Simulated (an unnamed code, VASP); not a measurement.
**SnTe: VASP beside the unnamed code**

One calculation is typed for both programs; each brings its own data sets. How far apart do they land? The cell is taken from a series of runs on this material, whose earlier steps may have relaxed, scaled, displaced or heated it; both programs get it as it stands.

Program: the unnamed code. Level of theory: plane waves, with VASP 6.6.1 beside it; PBEsol. Results are calculated unless marked as measured.

### Step 1. Set-up

It takes space group R-3m (No. 166, trigonal). The conventional cell has a = 4.313 Å, b = 4.313 Å, c = 11.254 Å, α = 90.00°, β = 90.00°, γ = 120.00°. Nearest to Sn lie 6 Te at 3.12 Å. Nearest to Te lie 6 Sn at 3.12 Å. Farther neighbours and most contacts between anions are not listed.

### Step 2. VASP: zone-centre phonons, PBEsol

Second derivatives magnify differences that forces hide, and they need a tight electronic threshold.

Lines of VASP's logs that name or quote its potential files are left out.

Contents of INCAR:

```
SYSTEM = SnTe
PREC = Accurate
ENCUT = 500
EDIFF = 1E-08
NELM = 120
ISMEAR = 0
SIGMA = 0.01
LREAL = .FALSE.
ALGO = Normal
GGA = PS
NBANDS = 16
LORBIT = 11
LWAVE = .FALSE.
LCHARG = .FALSE.
ISIF = 2
IBRION = 8
LASPH = .TRUE.
GGA_COMPAT = .FALSE.
KPAR = 2
```

Contents of POSCAR:

```
SnTe
1.0
    0.1326665675      3.1824736860      3.1824736860
    3.1824736860      0.1326665675      3.1824736860
    3.1824736860      3.1824736860      0.1326665675
Sn Te
1 1
Direct
    0.0000000000      0.0000000000      0.0000000000
    0.5000000000      0.5000000000      0.5000000000
```

Contents of KPOINTS:

```
Automatic mesh
0
Gamma
12 12 12
0 0 0
```

PAW data sets: Sn_d and Te (PBE family, release 64).

On the command line:

```
> mpirun -np 2 vasp_std
```

Numbers of over 12 decimals in the logs are rounded to 6 here.

The log of the run:

```text
[banner, memory and clock lines left out]
running    2 mpi-ranks, on    1 nodes
 distrk:  each k-point on    1 cores,    2 groups
 distr:  one band on    1 cores,    1 groups

 POSCAR found type information on POSCAR SnTe
 POSCAR found :  2 types and       2 ions
|                                                                             |
|               ----> ADVICE to this user running VASP <----                  |
|                                                                             |
|     You enforced a specific xc type in the INCAR file but a different       |
|     [... a line on the potential file left out ...]
|     I HOPE YOU KNOW WHAT YOU ARE DOING!                                     |
|                                                                             |

 LDA part: xc-table for (Slater+PW92), standard interpolation
 POSCAR, INCAR and KPOINTS ok, starting setup
 FFT: planning ... GRIDC
 FFT: planning ... GRID_SOFT
 FFT: planning ... GRID
 WAVECAR not read
 entering main loop
       N       E                     dE             d eps       ncg     rms          rms(c)
DAV:   1     0.121557593498E+03    0.12156E+03   -0.95039E+03  6120   0.142E+03
DAV:   2     0.162495701018E+01   -0.11993E+03   -0.11746E+03  6680   0.350E+02
DAV:   3    -0.810002858609E+01   -0.97250E+01   -0.96560E+01  7584   0.868E+01
DAV:   4    -0.835314060014E+01   -0.25311E+00   -0.25306E+00  7424   0.153E+01
DAV:   5    -0.836406913678E+01   -0.10929E-01   -0.10928E-01  8800   0.292E+00    0.509E+00
DAV:   6    -0.831700288357E+01    0.47066E-01   -0.10427E-01  8864   0.268E+00    0.320E+00
DAV:   7    -0.831485998790E+01    0.21429E-02   -0.41101E-02  8056   0.136E+00    0.632E-01
DAV:   8    -0.831413893098E+01    0.72106E-03   -0.63033E-03  7752   0.714E-01    0.154E-01
DAV:   9    -0.831420440202E+01   -0.65471E-04   -0.36537E-04  8128   0.163E-01    0.459E-02
DAV:  10    -0.831419906730E+01    0.53347E-05   -0.27203E-05  7880   0.473E-02    0.230E-02
DAV:  11    -0.831419863121E+01    0.43609E-06   -0.89105E-06  8024   0.295E-02    0.733E-03
DAV:  12    -0.831419853149E+01    0.99717E-07   -0.64335E-07  7712   0.857E-03    0.396E-03
DAV:  13    -0.831419841394E+01    0.11756E-06   -0.12913E-07  8288   0.369E-03    0.138E-03
DAV:  14    -0.831419850152E+01   -0.87588E-07   -0.10098E-08  4536   0.119E-03    0.484E-04
DAV:  15    -0.831419849314E+01    0.83810E-08   -0.19947E-09  4256   0.356E-04
   1 F= -.83141985E+01 E0= -.83141829E+01  d E =-.312266E-04
 Linear response reoptimize wavefunctions to high precision
DAV:   1    -0.831419849075E+01    0.23979E-08   -0.43928E-10  5152   0.201E-04
DAV:   2    -0.831419849076E+01   -0.18190E-10   -0.10453E-10  3968   0.998E-05
 Linear response DOF=           2
 Linear response progress:
  Degree of freedom:   1/  2
       N       E                     dE             d eps       ncg     rms          rms(c)
RMM:   1    -0.215101145279E+00   -0.21510E+00    0.32171E-01 18379   0.105E+01
RMM:   2    -0.220397267523E+00   -0.52961E-02   -0.11892E-02 27231   0.870E-01    0.834E-02
RMM:   3    -0.220232021498E+00    0.16525E-03   -0.92358E-04 29898   0.244E-01    0.449E-02
RMM:   4    -0.219941004553E+00    0.29102E-03   -0.85595E-05 30053   0.742E-02    0.878E-03
RMM:   5    -0.219931742769E+00    0.92618E-05   -0.80202E-06 31111   0.227E-02    0.364E-03
RMM:   6    -0.219937596717E+00   -0.58539E-05   -0.13225E-06 30583   0.759E-03    0.125E-03
RMM:   7    -0.219936911228E+00    0.68549E-06   -0.39598E-07 31391   0.298E-03    0.717E-04
RMM:   8    -0.219933326855E+00    0.35844E-05    0.35274E-07 30374   0.130E-03    0.142E-04
RMM:   9    -0.219933743840E+00   -0.41698E-06    0.41795E-07 32088   0.583E-04    0.213E-04
RMM:  10    -0.219933394587E+00    0.34925E-06    0.52829E-07 31431   0.283E-04    0.154E-04
RMM:  11    -0.219933389934E+00    0.46533E-08    0.37268E-07 33644   0.141E-04    0.192E-04
RMM:  12    -0.219933255493E+00    0.13444E-06    0.19414E-07 30960   0.888E-05    0.236E-04
RMM:  13    -0.219933335138E+00   -0.79645E-07    0.79801E-08 32984   0.458E-05    0.269E-04
RMM:  14    -0.219933365413E+00   -0.30275E-07    0.43317E-08 31120   0.253E-05    0.301E-04
RMM:  15    -0.219933261308E+00    0.10411E-06    0.20439E-08 29006   0.214E-05    0.237E-04
RMM:  16    -0.219933178186E+00    0.83121E-07    0.83238E-09 31129   0.171E-05    0.190E-04
RMM:  17    -0.219933042881E+00    0.13530E-06    0.15674E-09 31998   0.186E-05    0.117E-04
RMM:  18    -0.219932905444E+00    0.13744E-06   -0.46109E-10 34335   0.193E-05    0.471E-05
RMM:  19    -0.219932841681E+00    0.63763E-07   -0.16525E-09 32134   0.136E-05    0.153E-05
RMM:  20    -0.219932821113E+00    0.20568E-07   -0.33136E-09 29503   0.101E-05    0.519E-06
RMM:  21    -0.219932814165E+00    0.69480E-08   -0.22492E-09 22152   0.864E-06    0.206E-06
 first order change of Fermi-energy   0.17215E-03
 force on displaced ion       1 direction 1 :  -0.595   0.185   0.185
 Linear response progress:
  Degree of freedom:   2/  2
       N       E                     dE             d eps       ncg     rms          rms(c)
RMM:   1    -0.467175738270E-01   -0.46718E-01    0.66445E-02 33104   0.885E-01
RMM:   2    -0.471587967766E-01   -0.44122E-03   -0.19953E-03 28733   0.220E-01    0.664E-02
RMM:   3    -0.473311437434E-01   -0.17235E-03   -0.16105E-04 29253   0.634E-02    0.488E-02
RMM:   4    -0.475914661779E-01   -0.26032E-03   -0.23204E-05 28794   0.317E-02    0.599E-03
RMM:   5    -0.476008271036E-01   -0.93609E-05   -0.10648E-06 29818   0.756E-03    0.310E-03
RMM:   6    -0.476000943333E-01    0.73277E-06   -0.95894E-08 29044   0.223E-03    0.717E-04
RMM:   7    -0.475990452399E-01    0.10491E-05    0.38680E-09 29899   0.509E-04    0.139E-04
RMM:   8    -0.475989898328E-01    0.55407E-07   -0.97217E-08 29209   0.168E-04    0.317E-05
RMM:   9    -0.475989341920E-01    0.55641E-07    0.27313E-07 31183   0.582E-05    0.170E-05
RMM:  10    -0.475989886670E-01   -0.54475E-07    0.30846E-07 32722   0.180E-05    0.382E-06
RMM:  11    -0.475989696509E-01    0.19016E-07    0.47498E-08 29897   0.797E-06    0.628E-07
RMM:  12    -0.475989719534E-01   -0.23025E-08   -0.43239E-09 22730   0.445E-06    0.268E-07
 first order change of Fermi-energy  -0.21506E-03
 force on displaced ion       2 direction 1 :  -0.588   0.174   0.174
 Linear response finished
```

From OUTCAR (step 2):

```text
ion  position               nearest neighbor table
   1  0.000  0.000  0.000-   2 3.12   2 3.12   2 3.12   2 3.12   2 3.12   2 3.12
   2  0.500  0.500  0.500-   1 3.12   1 3.12   1 3.12   1 3.12   1 3.12   1 3.12

  LATTYP: Found a trigonal (rhomboedric) cell.
 ALAT       =     4.5026523231
 COS(alpha) =     0.5412163629

 Subroutine GETGRP returns: Found 12 space group operations
 (whereof 12 operations were pure point group operations)

The static configuration has the point symmetry D_3d.

 Found    189 irreducible k-points:

   k-points           NKPTS =    189   k-points in BZ     NKDIM =    189   number of bands    NBANDS=     16

   dimension x,y,z NGX =    36 NGY =   36 NGZ =   36
   dimension x,y,z NGXF=    72 NGYF=   72 NGZF=   72

   ENCUT  =  500.0 eV  36.75 Ry    6.06 a.u.   8.21  8.21  8.21*2*pi/ulx,y,z

   NELECT =      20.0000    total number of electrons

 k-points in reciprocal lattice and weights: Automatic mesh
   0.00000000  0.00000000  0.00000000       0.001
   0.08333333 -0.00000000 -0.00000000       0.003
   0.16666667 -0.00000000 -0.00000000       0.003
   0.25000000  0.00000000 -0.00000000       0.003
   0.33333333 -0.00000000 -0.00000000       0.003
   0.41666667  0.00000000  0.00000000       0.003
   0.50000000  0.00000000 -0.00000000       0.002
   0.08333333  0.08333333 -0.00000000       0.003
   0.16666667  0.08333333 -0.00000000       0.007
[...]
-0.41666667  0.50000000  0.41666667       0.003
   0.50000000  0.50000000  0.50000000       0.001

 average (electrostatic) potential at core
       1 -99.9846       2 -87.3502

  Total        0.4935939      0.4935939      0.4935939     -0.2427844     -0.2427844     -0.2427844
  in kB       13.0852405     13.0852405     13.0852405     -6.4362465     -6.4362465     -6.4362465
  external PRESSURE =      13.0852405 kB  Pullay stress =       0.0000000 kB

  energy-cutoff  :      500.00
  volume of cell :       60.44
      direct lattice vectors                 reciprocal lattice vectors
     0.132666567  3.182473686  3.182473686    -0.167292176  0.160597413  0.160597413
     3.182473686  0.132666567  3.182473686     0.160597413 -0.167292176  0.160597413
     3.182473686  3.182473686  0.132666567     0.160597413  0.160597413 -0.167292176

 POSITION                                       TOTAL-FORCE (eV/Angst)
 -----------------------------------------------------------------------------------
      0.00000      0.00000      0.00000         0.000000     -0.000000      0.000000
      3.24881      3.24881      3.24881        -0.000000      0.000000     -0.000000
 -----------------------------------------------------------------------------------
    total drift:                               -0.000000      0.000000      0.000000

 Eigenvectors and eigenvalues of the dynamical matrix
 ----------------------------------------------------

   1 f  =    1.751023 THz    11.002002 2PiTHz   58.407841 cm-1     7.241646 meV
             X         Y         Z           dx          dy          dz
      0.000000  0.000000  0.000000     0.327844    0.262042   -0.589886
      3.248807  3.248807  3.248807    -0.312397   -0.249695    0.562092

   2 f  =    1.751023 THz    11.002002 2PiTHz   58.407841 cm-1     7.241646 meV
             X         Y         Z           dx          dy          dz
      0.000000  0.000000  0.000000     0.491861   -0.529852    0.037991
      3.248807  3.248807  3.248807    -0.468685    0.504886   -0.036201

   3 f  =    0.961922 THz     6.043937 2PiTHz   32.086279 cm-1     3.978190 meV
             X         Y         Z           dx          dy          dz
      0.000000  0.000000  0.000000     0.408456    0.408456    0.408456
      3.248807  3.248807  3.248807    -0.408040   -0.408040   -0.408040

   4 f/i=    0.010634 THz     0.066814 2PiTHz    0.354703 cm-1     0.043978 meV
             X         Y         Z           dx          dy          dz
      0.000000  0.000000  0.000000    -0.298359   -0.264559    0.562918
      3.248807  3.248807  3.248807    -0.313113   -0.277641    0.590754

   5 f/i=    0.010634 THz     0.066814 2PiTHz    0.354703 cm-1     0.043978 meV
             X         Y         Z           dx          dy          dz
      0.000000  0.000000  0.000000    -0.477744    0.497259   -0.019515
      3.248807  3.248807  3.248807    -0.501368    0.521847   -0.020480

   6 f/i=    0.016874 THz     0.106024 2PiTHz    0.562865 cm-1     0.069786 meV
             X         Y         Z           dx          dy          dz
      0.000000  0.000000  0.000000     0.408040    0.408040    0.408040
      3.248807  3.248807  3.248807     0.408456    0.408456    0.408456

 ELASTIC MODULI CONTR FROM IONIC RELAXATION (kBar)
 Direction    XX          YY          ZZ          XY          YZ          ZX
 --------------------------------------------------------------------------------
 XX           0.0000      0.0000      0.0000      0.0000      0.0000      0.0000
 YY           0.0000      0.0000      0.0000      0.0000      0.0000      0.0000
 ZZ           0.0000      0.0000      0.0000      0.0000      0.0000      0.0000
 XY           0.0000      0.0000      0.0000      0.0000      0.0000      0.0000
 YZ           0.0000      0.0000      0.0000      0.0000      0.0000      0.0000
 ZX           0.0000      0.0000      0.0000      0.0000      0.0000      0.0000
 --------------------------------------------------------------------------------
```

### Step 3. The unnamed code: zone-centre phonons, PBEsol

The unnamed code runs on its PAW soft_1 files.

The same cell, functional, mesh and smearing now go to the unnamed code, which takes its cutoff from its data sets.

Contents of input.yaml:

```yaml
crystal:
  lattice:
    - [0.1326665675, 3.182473686, 3.182473686]
    - [3.182473686, 0.1326665675, 3.182473686]
    - [3.182473686, 3.182473686, 0.1326665675]
  atoms:
    - { symbol: Sn, position: [0.0, 0.0, 0.0] }
    - { symbol: Te, position: [0.5, 0.5, 0.5] }
kpoints:
  mp_grid: { grid: [12, 12, 12] }
hamiltonian:
  xc: pbesol
  pseudopotentials: { kind: paw, paw: { folder: soft_1 }, xc_functional: pbe }
scf:
  occupations: { method: gaussian, width: 0.01 }
output:
  eigenvalues: true
phonons:
  method: dfpt
```

On the command line:

```
> dft run input.yaml --threads 4 --pin off --max-ram 10240MiB --backend cpu --events-out ev --progress --plain --runs-dir out
```

The log of the run:

```text
Engine: dft, x86_64-unknown-linux-gnu
Pseudopotentials: kind: paw
Pseudopotential: Sn, paw, valence charge 14, recommended cutoff 420 eV (normal), soft_1/Sn.paw
Pseudopotential: Te, paw, valence charge 16, recommended cutoff 420 eV (normal), soft_1/Te.paw
Functional definition: PBEsol
  exchange = pbesol_x
  correlation = pbesol_c
Crystal: 2 atoms, lattice volume = 60.436 Å³
Basis set: ecut = 420 eV, 1195 PW (Γ), exchange–correlation on 64×64×64 points (8 copies of the dense FFT grid, shifted against one another)
Bands: 19, of which v1, the nominal top of the filled ones, is band 15 counted from 1 (14 counted from 0)
Symmetry: 12 space group operations
k-points: 476 of 1728 (irreducible under 2 space group operations, time reversal used)
Non-local potential: Sn, projectors of the file, l = 0: 2, l = 1: 2, l = 2: 2, l = 3: 1
Non-local potential: Te, projectors of the file, l = 0: 2, l = 1: 2, l = 2: 2, l = 3: 1
PAW form: soft (Blöchl's): semilocal exchange-correlation on the pseudo side does not see the compensation charge
PAW frozen core: Sn, regenerated for the run's functional, and the local potential with it (the file was generated under x = pbe(κ = 0.804, μ = 0.219515), c = pbe(β = 0.066725))
PAW frozen core: Te, regenerated for the run's functional, and the local potential with it (the file was generated under x = pbe(κ = 0.804, μ = 0.219515), c = pbe(β = 0.066725))
PAW one-centre angular grid: Sn, 590 points (default); XC on 64 Gauss nodes
PAW one-centre angular grid: Te, 590 points (default); XC on 64 Gauss nodes
Initial density: superposition of atomic densities (chi_scale 0.1, normalization cell, long waves kept (reshape's long-wave potential 0.00 eV rms))
Initial wavefunctions: pseudopotential atomic-orbital guess
Functional: x = pbesol(κ = 0.804, μ = 0.123457), c = pbesol(β = 0.046)
SCF iter   1: F=—  HF=-12851.986976 eV  |F-HF|=—  |Δ(HF+E_count)|=         —  Δρ=1.08e-2  dr2=6.59e-2  ethr=3.10e-3  ⟨swp⟩=7.5  Hψ=52571  notcnv=0
preconditioner: auto → none  [insulator: Δε(μ)=0.047 eV  Ē_g=8.817 eV  σ=0.010 eV  W_gap=0.75  n_scr=14 (ndim 8)  ℏωp=15.1 eV  f_vac=0.000  D(μ)=0.63/eV (n_scr^D=0)  ε∞_Penn≈3.9]
SCF iter   2: F=—  HF=-12851.982750 eV  |F-HF|=—  |Δ(HF+E_count)|=   4.23e-3  Δρ=5.41e-3  dr2=1.71e-2  ethr=2.20e-4  ⟨swp⟩=2.0  Hψ=14732  notcnv=0  defer=1
SCF iter   3: F=—  HF=-12851.983148 eV  |F-HF|=—  |Δ(HF+E_count)|=   3.98e-4  Δρ=3.31e-4  dr2=3.43e-5  ethr=5.69e-5  ⟨swp⟩=3.0  Hψ=14615  notcnv=0  defer=1
SCF iter   4: F=—  HF=-12851.983162 eV  |F-HF|=—  |Δ(HF+E_count)|=   1.33e-5  Δρ=7.37e-5  dr2=1.62e-6  ethr=1.14e-7  ⟨swp⟩=2.0  Hψ=16978  notcnv=0  defer=1
SCF iter   5: F=—  HF=-12851.983164 eV  |F-HF|=—  |Δ(HF+E_count)|=   2.43e-6  Δρ=1.93e-5  dr2=1.03e-7  ethr=5.39e-9  ⟨swp⟩=2.0  Hψ=13804  notcnv=0  defer=1
SCF iter   6: F=—  HF=-12851.983164 eV  |F-HF|=—  |Δ(HF+E_count)|=   9.84e-8  Δρ=2.35e-6  dr2=2.81e-9  ethr=3.44e-10  ⟨swp⟩=2.0  Hψ=13808  notcnv=0  defer=1
SCF iter   7: F=—  HF=-12851.983164 eV  |F-HF|=—  |Δ(HF+E_count)|=   1.04e-9  Δρ=4.43e-7  dr2=5.60e-11  ethr=9.36e-12  ⟨swp⟩=2.1  Hψ=16224  notcnv=0  defer=1
SCF iter   8: F=-12851.983164 eV  HF=-12851.983164 eV  |F-HF|=0.00e0  |Δ(HF+E_count)|=  7.82e-11  Δρ=6.81e-8  dr2=1.63e-12  ethr=1.00e-12  ⟨swp⟩=6.8  Hψ=46764  notcnv=0
SCF 1 converged in 8 iterations: F = -12851.983164 eV  dr2 = 1.63e-12
  greatest PAW one-centre occupation: 0.998 electrons in one spin orbital (limit 2), on the Te atom at site 1 (counted from 0), in its partial waves of l = 2
DFPT response loops at Γ: preconditioner auto → Kerker (q_TF=auto, 2.428 Å⁻¹) (partly filled bands, converged f_vac=0.003); β = 1.00, the filter's whole step (`scf.mixing.beta` (0.50) is not read by the response loops under this deck's `scf.mixing.preconditioner`; to damp them name `kerker` or `kerker_dos`, under which they read `scf.mixing.beta`, and type it under 1.00, their step now; both keys bind the ground state too); Broyden in place of MSR1
SCF converged after 8 iterations
Free energy (F): -12851.983164 eV
Harris-Foulkes:  -12851.983164 eV  (|F-HF|=0.00e0)
Internal energy: -12851.983133 eV  (E = F + TS)
E sigma→0 (E₀):  -12851.983149 eV
Entropy (-TS):   -0.000031 eV (-0.016 meV/atom)
Fermi energy:    10.025921 eV
--- Per-component energies (eV) ---
  E_band       = -342.397178
  E_kinetic    = 340.175149
  E_local      = -2628.775681  (includes V_loc(G=0)·N_el)
  E_nonlocal   = 215.669463
  E_hartree    = 1315.879968
  E_xc         = -246.801884
  E_vxc        = -182.911985  (∫ρ·V_xc dr)
  E_paw        = -8888.499092  (= ΣΔE_a)
  E_vpaw       = -718.314431  (= ΣTr[D̂ρ^β])
  E_aug_tail   = 0.000374  (compensation charges beyond the density's cutoff)
  E_ewald      = -2960.291081
  E_core_change = 0.659651  (= ΣΔE_core)
  E_smearing   = -0.000031  (= −TS)
  E_closure    = -0.000000  (closes the sum)
  Σ components = -12851.983164   (vs F -12851.983164, Δ=0.00e0)
--- Band table (eV; the first three rows and the last of 476) ---
  k-point 0: bands = [... 11 lower, 5.4595, 7.4363, 8.0829, 8.0829, 13.4518, 13.4518, 13.6361, 14.3070]
  k-point 1: bands = [... 11 lower, 5.0971, 7.4966, 8.0821, 8.2799, 13.0585, 13.0975, 13.2583, 14.4976]
  k-point 2: bands = [... 11 lower, 4.3032, 7.5781, 8.0867, 8.6955, 12.2516, 12.3761, 12.5232, 14.7719]
  k-point 475: bands = [... 11 lower, 1.3498, 8.4434, 8.4434, 10.3740, 10.6356, 10.7014, 10.7014, 17.6028]
--- Phonons (Γ-DFPT): 2 representative perturbations + reference, on 476 of 1728 k-points (Σ response iterations 6) ---
  k mesh reduced under 2 symmetry operations, with k and −k counted as one. Each operation leaves every solved perturbation unchanged. A smaller set is not used because it would not reduce the number of displacements times k-points to solve
  ASR residual: 9.326e-6 → 0.000e0 eV/Å²; symmetrization residual: 9.811e-6 eV/Å²
  ASR residual per site (eV/Å²): 4.64e-6 9.33e-6
  Γ frequencies (cm⁻¹): 0.00 0.00 0.00 29.00 56.58 56.58
  non-analytic LO–TO correction: not included (Born effective charges unavailable; polar crystals: no LO–TO splitting at Γ)
```

Elapsed: 24 s, on 4 threads of Intel Xeon Platinum 8488C (Sapphire Rapids), shared host; peak memory 1.7 GiB.

### Step 4. Side by side

Known differences besides the potentials themselves: the data sets hold 30 valence electrons in the unnamed code (on its PAW soft_1 files) and 20 in VASP; the cutoff is 420 eV in the unnamed code and 500 eV in VASP; the unnamed code makes its cores anew for this functional, VASP keeps those of its PBE data sets. Total energies have different zeros and are not compared.

Both answers:

```csv
quantity,unnamed code,VASP,difference
optical mode 1 (cm⁻¹),29.0,32.1,-3.1
optical mode 2 to 3 (cm⁻¹),56.6,58.4,-3.13 %
```

Modes are paired by rising frequency, not by their patterns, so a pair may set unlike modes beside each other; they are those without the splitting of longitudinal modes.

### Step 5. Summary of results

```yaml
r_m_s_difference_of_the_optical_zone_centre_modes_each_program_s_sorted_by_frequency_zone_centre_phonons_pbesol: 2.3 cm⁻¹
difference_in_optical_mode_2_to_3_zone_centre_phonons_pbesol: -3.1 %
```

The r.m.s. difference of the optical zone-centre modes, each program's sorted by frequency is 2.3 cm⁻¹ (zone-centre phonons, PBEsol). The data sets hold unlike numbers of valence electrons (30 in the unnamed code and 20 in VASP), so part of the differences may come from the potentials. Among the rows given in per cent, the largest difference of the zone-centre phonons, PBEsol pair is in optical mode 2 to 3, -3.1 %. How closely two codes agree says nothing of how well the functional describes the real material.

[Lines on the potential files, build, host, timing and source positions are cut from VASP's logs without a mark.]

[Logs are printed without paths, hosts, clocks, repeated set-up lines and the standing remarks that a program may print on its own settings, such as how far it seeks lower states.]

[Hosts, paths, dates, database ids (printed as entryN), source tags and the programs' standing remarks are cut or masked in the printed files.]

[VASP runs that did not converge can be left out without a line of their own.]
